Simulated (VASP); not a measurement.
# V3Re (Fm-3m) in VASP: settings compared

One crystal, V3Re, is run at these levels: LDA, PBEsol, r2SCAN; tasks: single point.

Everything below comes from runs of VASP 6.6.1. Logs are shortened: lines on timing, memory, paths and dates and some standing lists are left out, and cuts for length are marked.

## Step 1: The structure

It takes space group Fm-3m (No. 225, cubic). Conventional cell: a = 6.003 Å, b = 6.003 Å, c = 6.003 Å, α = 90.00°, β = 90.00°, γ = 90.00°. V (site symmetry -43m) is surrounded by 4 Re at 2.60 Å and 4 V at 2.60 Å. V (site symmetry m-3m) is surrounded by 8 V at 2.60 Å. Around Re (site symmetry m-3m) lie 8 V at 2.60 Å.

The cell comes from a database or a generator and needn't be the stable form of this composition.

## Step 2: Single point, LDA, collinear spin, typed start

File INCAR:

```
SYSTEM = V3Re
PREC = Accurate
ENCUT = 520
EDIFF = 1E-7
ISMEAR = -1
SIGMA = 0.1
LREAL = .False.
LASPH = .True.
NELM = 150
ALGO = Normal
ISIF = 2
LWAVE = .False.
LCHARG = .False.
ISPIN = 2
MAGMOM = 1.5 1.5 1.5 0
LORBIT = 11
LMAXMIX = 4
NBANDS = 35
```

File KPOINTS:

```
regular mesh
0
Gamma
  7 7 7
  0 0 0
```

File POSCAR:

```
V3Re
1.0
    0.0000000000      3.0014486900      3.0014486900
    3.0014486900      0.0000000000      3.0014486900
    3.0014486900      3.0014486900      0.0000000000
V Re
3 1
Direct
    0.7499999992      0.7499999992      0.7499999992
    0.2499999992      0.2499999992      0.2499999992
    0.0000000000      0.0000000000      0.0000000000
    0.5000000000      0.5000000000      0.5000000000
```

Potentials or basis: VASP PAW LDA potentials, release 64 (V_sv, Re).

Run with:

```sh
> cat potpaw_LDA.64/V_sv/POTCAR potpaw_LDA.64/Re/POTCAR > POTCAR
> mpirun -np 1 vasp_std > vasp.out
```

OUTCAR:

```text
SYSTEM = V3Re
   PREC = Accurate
   ENCUT = 520
   EDIFF = 1E-7
   ISMEAR = -1
   LREAL = .False.
   LASPH = .True.
   NELM = 150
   ISIF = 2
   ISPIN = 2
   LORBIT = 11

 ion  position               nearest neighbor table
   1  0.750  0.750  0.750-   4 2.60   3 2.60   3 2.60   3 2.60   4 2.60   4 2.60   4 2.60   3 2.60

   2  0.250  0.250  0.250-   3 2.60   4 2.60   4 2.60   4 2.60   3 2.60   3 2.60   3 2.60   4 2.60

   3  0.000  0.000  0.000-   2 2.60   1 2.60   1 2.60   1 2.60   2 2.60   2 2.60   2 2.60   1 2.60
                             4 3.00   4 3.00   4 3.00   4 3.00   4 3.00   4 3.00
   4  0.500  0.500  0.500-   1 2.60   2 2.60   2 2.60   2 2.60   1 2.60   1 2.60   1 2.60   2 2.60
                             3 3.00   3 3.00   3 3.00   3 3.00   3 3.00   3 3.00

  LATTYP: Found a face centered cubic cell.
 ALAT       =     6.0028973800

  Lattice vectors:

 A1 = (   0.0000000000,   3.0014486900,   3.0014486900)
 A2 = (   3.0014486900,   0.0000000000,   3.0014486900)
 A3 = (   3.0014486900,   3.0014486900,   0.0000000000)

Analysis of symmetry for initial positions (statically):
=====================================================================
 Subroutine PRICEL returns:
 Original cell was already a primitive cell.

 Routine SETGRP: Setting up the symmetry group for a
 face centered cubic supercell.

 Subroutine GETGRP returns: Found 48 space group operations
 (whereof 48 operations were pure point group operations)
 out of a pool of 48 trial point group operations.

The static configuration has the point symmetry O_h .

Analysis of symmetry for dynamics (positions and initial velocities):
=====================================================================
 Subroutine PRICEL returns:
 Original cell was already a primitive cell.

 Routine SETGRP: Setting up the symmetry group for a
 face centered cubic supercell.

 Subroutine GETGRP returns: Found 48 space group operations
 (whereof 48 operations were pure point group operations)
 out of a pool of 48 trial point group operations.

The dynamic configuration has the point symmetry O_h .

Analysis of structural, dynamic, and magnetic symmetry:
=====================================================================
 Subroutine PRICEL returns:
 Original cell was already a primitive cell.

 Routine SETGRP: Setting up the symmetry group for a
 face centered cubic supercell.

 Subroutine GETGRP returns: Found 48 space group operations
 (whereof 48 operations were pure point group operations)
 out of a pool of 48 trial point group operations.

The overall configuration has the point symmetry O_h .

[... 126 lines left out ...]
   LEPSILON=     F    determine dielectric tensor
   LRPA    =     F    only Hartree local field effects (RPA)
 spin polarized calculation
  energy-cutoff  :      520.00
  volume of cell :       54.08
 maximum number of plane-waves:      1468
   NGX = 15   NGY = 15   NGZ = 15

 number of electron      46.0000025 magnetization       0.0000795

 number of electron      46.0000025 magnetization      -0.0000325

 Free energy of the ion-electron system (eV)
  ---------------------------------------------------
  ext. energy  EPLUGINS =         0.00000000
  ---------------------------------------------------
  free energy    TOTEN  =       -44.68242654 eV

  energy without entropy =      -44.56626090  energy(sigma->0) =      -44.62434372

 E-fermi :   9.3155     XC(G=0): -13.5057

 val. band max:        9.3123876922   @ k =  -0.4286   0.4286   0.0000
 cond. band min:       9.3237095620   @ k =  -0.4286   0.4286   0.1429
 fundamental gap:      0.0113218698
 Fermi energy:         9.3154773848

 spin component 1

 k-point     1 :       0.0000    0.0000    0.0000
  band No.  band energies     occupation
      1     -53.7445      1.00000
      2     -53.6185      1.00000
      3     -53.4703      1.00000
      4     -28.0774      1.00000
      5     -28.0774      1.00000
      6     -28.0774      1.00000
[... 749 lines left out ...]
     34      13.2598      0.00000
     35      13.2909      0.00000
 Fermi energy:         9.3154773848

 spin component 2

 k-point     1 :       0.0000    0.0000    0.0000
  band No.  band energies     occupation
      1     -53.7445      1.00000
      2     -53.6185      1.00000
      3     -53.4702      1.00000
      4     -28.0774      1.00000
      5     -28.0774      1.00000
      6     -28.0774      1.00000
[... 749 lines left out ...]
     34      13.2603      0.00000
     35      13.2909      0.00000

------------------------ aborting loop because EDIFF is reached ----------------------------------------

  FORCE on cell =-STRESS in cart. coord.  units (eV):
  Direction    XX          YY          ZZ          XY          YZ          ZX
  --------------------------------------------------------------------------------------
  -------------------------------------------------------------------------------------
  Total       -3.8124550     -3.8124550     -3.8124550     -0.0000000     -0.0000000      0.0000000
  in kB     -112.9516404   -112.9516404   -112.9516404     -0.0000000     -0.0000000      0.0000000
  external PRESSURE =    -112.9516404 kB  Pullay stress =       0.0000000 kB

 VOLUME and BASIS-vectors are now :
 -----------------------------------------------------------------------------
  energy-cutoff  :      520.00
  volume of cell :       54.08
      direct lattice vectors                 reciprocal lattice vectors
     0.000000000  3.001448690  3.001448690    -0.166586223  0.166586223  0.166586223
     3.001448690  0.000000000  3.001448690     0.166586223 -0.166586223  0.166586223
     3.001448690  3.001448690  0.000000000     0.166586223  0.166586223 -0.166586223

 POSITION                                       TOTAL-FORCE (eV/Angst)
 -----------------------------------------------------------------------------------
      4.50217      4.50217      4.50217         0.000000      0.000000      0.000000
      1.50072      1.50072      1.50072        -0.000000     -0.000000     -0.000000
      0.00000      0.00000      0.00000        -0.000000     -0.000000      0.000000
      3.00145      3.00145      3.00145        -0.000000     -0.000000      0.000000
 -----------------------------------------------------------------------------------
    total drift:                                0.000017      0.000017      0.000017

  FREE ENERGIE OF THE ION-ELECTRON SYSTEM (eV)
  ---------------------------------------------------
  free  energy   TOTEN  =       -44.6824265425 eV

  energy  without entropy=      -44.5662609008  energy(sigma->0) =      -44.62434372

 total charge

# of ion       s       p       d       tot
------------------------------------------
    1        2.340   6.252   3.137  11.730
    2        2.340   6.252   3.137  11.730
    3        2.324   6.223   3.129  11.677
    4        0.673   0.592   4.904   6.168
--------------------------------------------------
tot          7.677  19.319  14.308  41.304

 magnetization (x)

# of ion       s       p       d       tot
------------------------------------------
    1       -0.000   0.000  -0.000  -0.000
    2       -0.000   0.000  -0.000  -0.000
    3        0.000   0.000   0.000   0.000
    4        0.000  -0.000   0.000   0.000
--------------------------------------------------
tot          0.000   0.000   0.000   0.000
```

OSZICAR:

```text
N       E                     dE             d eps       ncg     rms          rms(c)
DAV:   1     0.625749091716E+03    0.62575E+03   -0.24367E+04  2944   0.150E+03
DAV:   2    -0.186682359828E+02   -0.64442E+03   -0.61253E+03  3630   0.569E+02
DAV:   3    -0.485515636087E+02   -0.29883E+02   -0.28335E+02  4346   0.152E+02
DAV:   4    -0.492375768079E+02   -0.68601E+00   -0.67963E+00  3943   0.185E+01
DAV:   5    -0.492504680173E+02   -0.12891E-01   -0.12886E-01  3650   0.288E+00    0.457E+01
DAV:   6    -0.471159786977E+02    0.21345E+01   -0.30170E+01  4153   0.448E+01    0.199E+01
DAV:   7    -0.459969545493E+02    0.11190E+01   -0.10338E+01  4432   0.371E+01    0.119E+01
DAV:   8    -0.455406400363E+02    0.45631E+00   -0.35254E+00  4167   0.235E+01    0.961E+00
DAV:   9    -0.447080473672E+02    0.83259E+00   -0.98053E-01  3982   0.104E+01    0.315E+00
DAV:  10    -0.446859128165E+02    0.22135E-01   -0.88357E-02  3528   0.278E+00    0.102E+00
DAV:  11    -0.446830173619E+02    0.28955E-02   -0.79085E-03  4312   0.815E-01    0.502E-01
DAV:  12    -0.446824086761E+02    0.60869E-03   -0.25683E-03  3615   0.484E-01    0.260E-01
DAV:  13    -0.446824317880E+02   -0.23112E-04   -0.45878E-04  4416   0.193E-01    0.714E-02
DAV:  14    -0.446824267046E+02    0.50834E-05   -0.51089E-05  4008   0.770E-02    0.239E-02
DAV:  15    -0.446824266134E+02    0.91189E-07   -0.48519E-06  4720   0.255E-02    0.849E-03
DAV:  16    -0.446824265425E+02    0.70943E-07   -0.77566E-07  4154   0.117E-02
   1 F= -.44682427E+02 E0= -.44624344E+02  d E =-.116166E+00  mag=     0.0000
```

stdout:

```text
POSCAR found type information on POSCAR V Re
 POSCAR found :  2 types and       4 ions
 scaLAPACK will be used
 LDA part: xc-table for (Slater(with rela. corr.)+CA(PZ))
 , standard interpolation
 POSCAR, INCAR and KPOINTS ok, starting setup
 FFT: planning ... GRIDC
 FFT: planning ... GRID_SOFT
 FFT: planning ... GRID
 WAVECAR not read
 entering main loop
```

Run time: 44 s. Hardware: 1 thread of Intel Xeon 6975P-C, shared host; peak memory 0.2 GiB.

Results:

| Quantity | Value |
| --- | --- |
| Free energy | -44.6824 eV |
| Pressure | -11.3 GPa |
| Band gap on the k mesh | none (metal or under the smearing width) |
| Net moment | 0.00 μB per cell |
| Valence electrons inside the program's atomic spheres | V 11.73, 11.68; Re 6.17 |

The run has no spin-orbit coupling, so splittings on Re are missing.

## Step 3: Single point, PBEsol, collinear spin, typed start

File INCAR:

```
SYSTEM = V3Re
PREC = Accurate ; ENCUT = 520
EDIFF = 1E-6 ; ISMEAR = -1
SIGMA = 0.1 ; LREAL = .FALSE.
LASPH = .TRUE. ; NELM = 150
ALGO = Normal ; ISIF = 2
LWAVE = .FALSE. ; LCHARG = .TRUE.
ISPIN = 2 ; MAGMOM = 1.5 1.5 1.5 0
LORBIT = 11 ; LMAXMIX = 4
GGA = PS ; LELF = .TRUE.
LVHAR = .TRUE. ; NBANDS = 35
```

File KPOINTS:

```
Automatic mesh
0
G
  7 7 7
  0 0 0
```

POSCAR is that of step 2.

Potentials or basis: VASP PAW PBE potentials, release 64 (V_sv, Re).

Run with:

```sh
> cat potpaw_PBE.64/V_sv/POTCAR potpaw_PBE.64/Re/POTCAR > POTCAR
> mpirun -np 1 vasp_std > vasp.out
```

OUTCAR:

```text
SYSTEM = V3Re
   PREC = Accurate
   ENCUT = 520
   EDIFF = 1E-6
   ISMEAR = -1
   LREAL = .FALSE.
   LASPH = .TRUE.
   NELM = 150
   ISIF = 2
   ISPIN = 2
   LORBIT = 11
   GGA = PS

 ion  position               nearest neighbor table
   1  0.750  0.750  0.750-   4 2.60   3 2.60   3 2.60   3 2.60   4 2.60   4 2.60   4 2.60   3 2.60

   2  0.250  0.250  0.250-   3 2.60   4 2.60   4 2.60   4 2.60   3 2.60   3 2.60   3 2.60   4 2.60

   3  0.000  0.000  0.000-   2 2.60   1 2.60   1 2.60   1 2.60   2 2.60   2 2.60   2 2.60   1 2.60
                             4 3.00   4 3.00   4 3.00   4 3.00   4 3.00   4 3.00
   4  0.500  0.500  0.500-   1 2.60   2 2.60   2 2.60   2 2.60   1 2.60   1 2.60   1 2.60   2 2.60
                             3 3.00   3 3.00   3 3.00   3 3.00   3 3.00   3 3.00

  LATTYP: Found a face centered cubic cell.
 ALAT       =     6.0028973800

  Lattice vectors:

 A1 = (   0.0000000000,   3.0014486900,   3.0014486900)
 A2 = (   3.0014486900,   0.0000000000,   3.0014486900)
 A3 = (   3.0014486900,   3.0014486900,   0.0000000000)

Analysis of symmetry for initial positions (statically):
=====================================================================
 Subroutine PRICEL returns:
 Original cell was already a primitive cell.

 Routine SETGRP: Setting up the symmetry group for a
 face centered cubic supercell.

 Subroutine GETGRP returns: Found 48 space group operations
 (whereof 48 operations were pure point group operations)
 out of a pool of 48 trial point group operations.

The static configuration has the point symmetry O_h .

Analysis of symmetry for dynamics (positions and initial velocities):
=====================================================================
 Subroutine PRICEL returns:
 Original cell was already a primitive cell.

 Routine SETGRP: Setting up the symmetry group for a
 face centered cubic supercell.

 Subroutine GETGRP returns: Found 48 space group operations
 (whereof 48 operations were pure point group operations)
 out of a pool of 48 trial point group operations.

[... 164 lines left out ...]

 val. band max:        9.3292286919   @ k =   0.1429   0.1429   0.0000
 cond. band min:       9.3417824985   @ k =  -0.4286   0.4286   0.0000
 fundamental gap:      0.0125538065
 Fermi energy:         9.3309694046

 spin component 1

 k-point     1 :       0.0000    0.0000    0.0000
  band No.  band energies     occupation
      1     -54.2419      1.00000
      2     -54.1200      1.00000
      3     -53.9773      1.00000
      4     -28.2601      1.00000
      5     -28.2601      1.00000
      6     -28.2601      1.00000
[... 749 lines left out ...]
     34      13.2970      0.00000
     35      13.3190      0.00000
 Fermi energy:         9.3309694046

 spin component 2

 k-point     1 :       0.0000    0.0000    0.0000
  band No.  band energies     occupation
      1     -54.2418      1.00000
      2     -54.1199      1.00000
      3     -53.9773      1.00000
      4     -28.2600      1.00000
      5     -28.2600      1.00000
      6     -28.2600      1.00000
[... 749 lines left out ...]
     34      13.2951      0.00000
     35      13.3186      0.00000

------------------------ aborting loop because EDIFF is reached ----------------------------------------

  FORCE on cell =-STRESS in cart. coord.  units (eV):
  Direction    XX          YY          ZZ          XY          YZ          ZX
  --------------------------------------------------------------------------------------
  -------------------------------------------------------------------------------------
  Total       -1.8703347     -1.8703347     -1.8703347      0.0000000     -0.0000000     -0.0000000
  in kB      -55.4124236    -55.4124236    -55.4124236      0.0000000     -0.0000000     -0.0000000
  external PRESSURE =     -55.4124236 kB  Pullay stress =       0.0000000 kB

 VOLUME and BASIS-vectors are now :
 -----------------------------------------------------------------------------
  energy-cutoff  :      520.00
  volume of cell :       54.08
      direct lattice vectors                 reciprocal lattice vectors
     0.000000000  3.001448690  3.001448690    -0.166586223  0.166586223  0.166586223
     3.001448690  0.000000000  3.001448690     0.166586223 -0.166586223  0.166586223
     3.001448690  3.001448690  0.000000000     0.166586223  0.166586223 -0.166586223

 POSITION                                       TOTAL-FORCE (eV/Angst)
 -----------------------------------------------------------------------------------
      4.50217      4.50217      4.50217        -0.000000     -0.000000     -0.000000
      1.50072      1.50072      1.50072         0.000000      0.000000      0.000000
      0.00000      0.00000      0.00000         0.000000     -0.000000     -0.000000
      3.00145      3.00145      3.00145        -0.000000     -0.000000     -0.000000
 -----------------------------------------------------------------------------------
    total drift:                                0.000017      0.000017      0.000017

  FREE ENERGIE OF THE ION-ELECTRON SYSTEM (eV)
  ---------------------------------------------------
  free  energy   TOTEN  =       -43.4035453328 eV

  energy  without entropy=      -43.2820015980  energy(sigma->0) =      -43.34277347

 total charge

# of ion       s       p       d       tot
------------------------------------------
    1        2.339   6.258   3.113  11.710
    2        2.339   6.258   3.113  11.710
    3        2.323   6.229   3.104  11.657
    4        0.674   0.606   4.882   6.161
--------------------------------------------------
tot          7.675  19.351  14.212  41.238

 magnetization (x)

# of ion       s       p       d       tot
------------------------------------------
    1        0.000   0.000   0.000   0.000
    2        0.000   0.000   0.000   0.000
    3       -0.000   0.000   0.000   0.000
    4       -0.000  -0.000  -0.000  -0.000
--------------------------------------------------
tot         -0.000   0.000   0.000   0.000
```

stdout:

```text
POSCAR found type information on POSCAR V Re
 POSCAR found :  2 types and       4 ions
 scaLAPACK will be used
 -----------------------------------------------------------------------------
|                                                                             |
|                                                                             |
|     You enforced a specific xc type in the INCAR file but a different       |
|     I HOPE YOU KNOW WHAT YOU ARE DOING!                                     |
|                                                                             |
 -----------------------------------------------------------------------------

 LDA part: xc-table for (Slater+PW92), standard interpolation
 POSCAR, INCAR and KPOINTS ok, starting setup
 FFT: planning ... GRIDC
 FFT: planning ... GRID_SOFT
 FFT: planning ... GRID
 WAVECAR not read
 entering main loop
```

It took 59 s on 1 thread of Intel Xeon 6975P-C, shared host; peak memory 0.23 GiB.

What came out:

| Item | Value |
| --- | --- |
| Free energy | -43.4035 eV |
| Pressure | -5.5 GPa |
| Band gap on the k mesh | none (metal or under the smearing width) |
| Net moment | 0.00 μB per cell |
| Valence electrons inside the program's atomic spheres | V 11.71, 11.66; Re 6.16 |

Levels at points of the mesh, in eV from the Fermi level:
Spin up:
```tsv
k point	band 21	band 22	band 23	band 24	band 25	band 26
(0.00, 0.00, 0.00)	-1.29	0.02	0.02	0.02	2.23	2.23
```
Spin down:
```tsv
k point	band 19	band 20	band 21	band 22	band 23	band 24	band 25	band 26	band 27	band 28
(0.00, 0.00, 0.00)	-1.29	-1.29	-1.29	0.02	0.02	0.02	2.23	2.23	2.62	2.62
```

Caveat: the PAW data sets were made with another functional, which shifts forces and pressure a little. The run has no spin-orbit coupling, so splittings on Re are missing.

(Part 1 of 2 ends here.)
